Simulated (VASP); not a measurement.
A run of VASP 6.6.1 is set up as follows.

INCAR

```
ALGO     = Normal         # electronic algorithm
EDIFF    = 1E-6           # SCF threshold, eV
ENCUT    = 520            # plane-wave cutoff, eV
GGA      = PS             # functional
ISIF     = 2              # what is computed and relaxed
ISMEAR   = 0              # smearing method
LASPH    = T              # aspherical terms in the spheres
LCHARG   = F              # write CHGCAR
LREAL    = F              # projectors in reciprocal space
LWAVE    = F              # write WAVECAR
NBANDS   = 18             # bands
NELM     = 80             # most SCF steps
PREC     = Accurate       # precision mode
SIGMA    = 0.1            # smearing width, eV
```

File KPOINTS:

```
k-points
0
Gamma
  12 12 12
```

Contents of POSCAR:

```
YHg
1.0
    3.6658056404      0.0000000000      0.0000000000
    0.0000000000      3.6658056404      0.0000000000
    0.0000000000      0.0000000000      3.6658056404
Y Hg
1 1
Direct
    0.5000000000      0.5000000000      0.5000000000
    0.0000000000      0.0000000000      0.0000000000
```

Potentials or basis: VASP PAW PBE potentials, release 64 (Y_sv, Hg).

Run with:

```console
$ cat potpaw_PBE.64/Y_sv/POTCAR potpaw_PBE.64/Hg/POTCAR > POTCAR
$ mpirun -np 1 vasp_std > vasp.out
```

Question: Predict the band gap on the k mesh.

Answer: None (metal or under the smearing width).

Question: Estimate the pressure.

Answer: 0.0 GPa.

Caveat: the PAW data sets were made with another functional, which shifts forces and pressure a little. Spin-orbit coupling is left out, which matters for the levels of Hg.

Time and hardware: the PBEsol single point behind this (2 atoms in its input) took 28 s of wall time on one MPI rank of AMD EPYC 9R45 (Zen 5). The host was shared with other jobs.
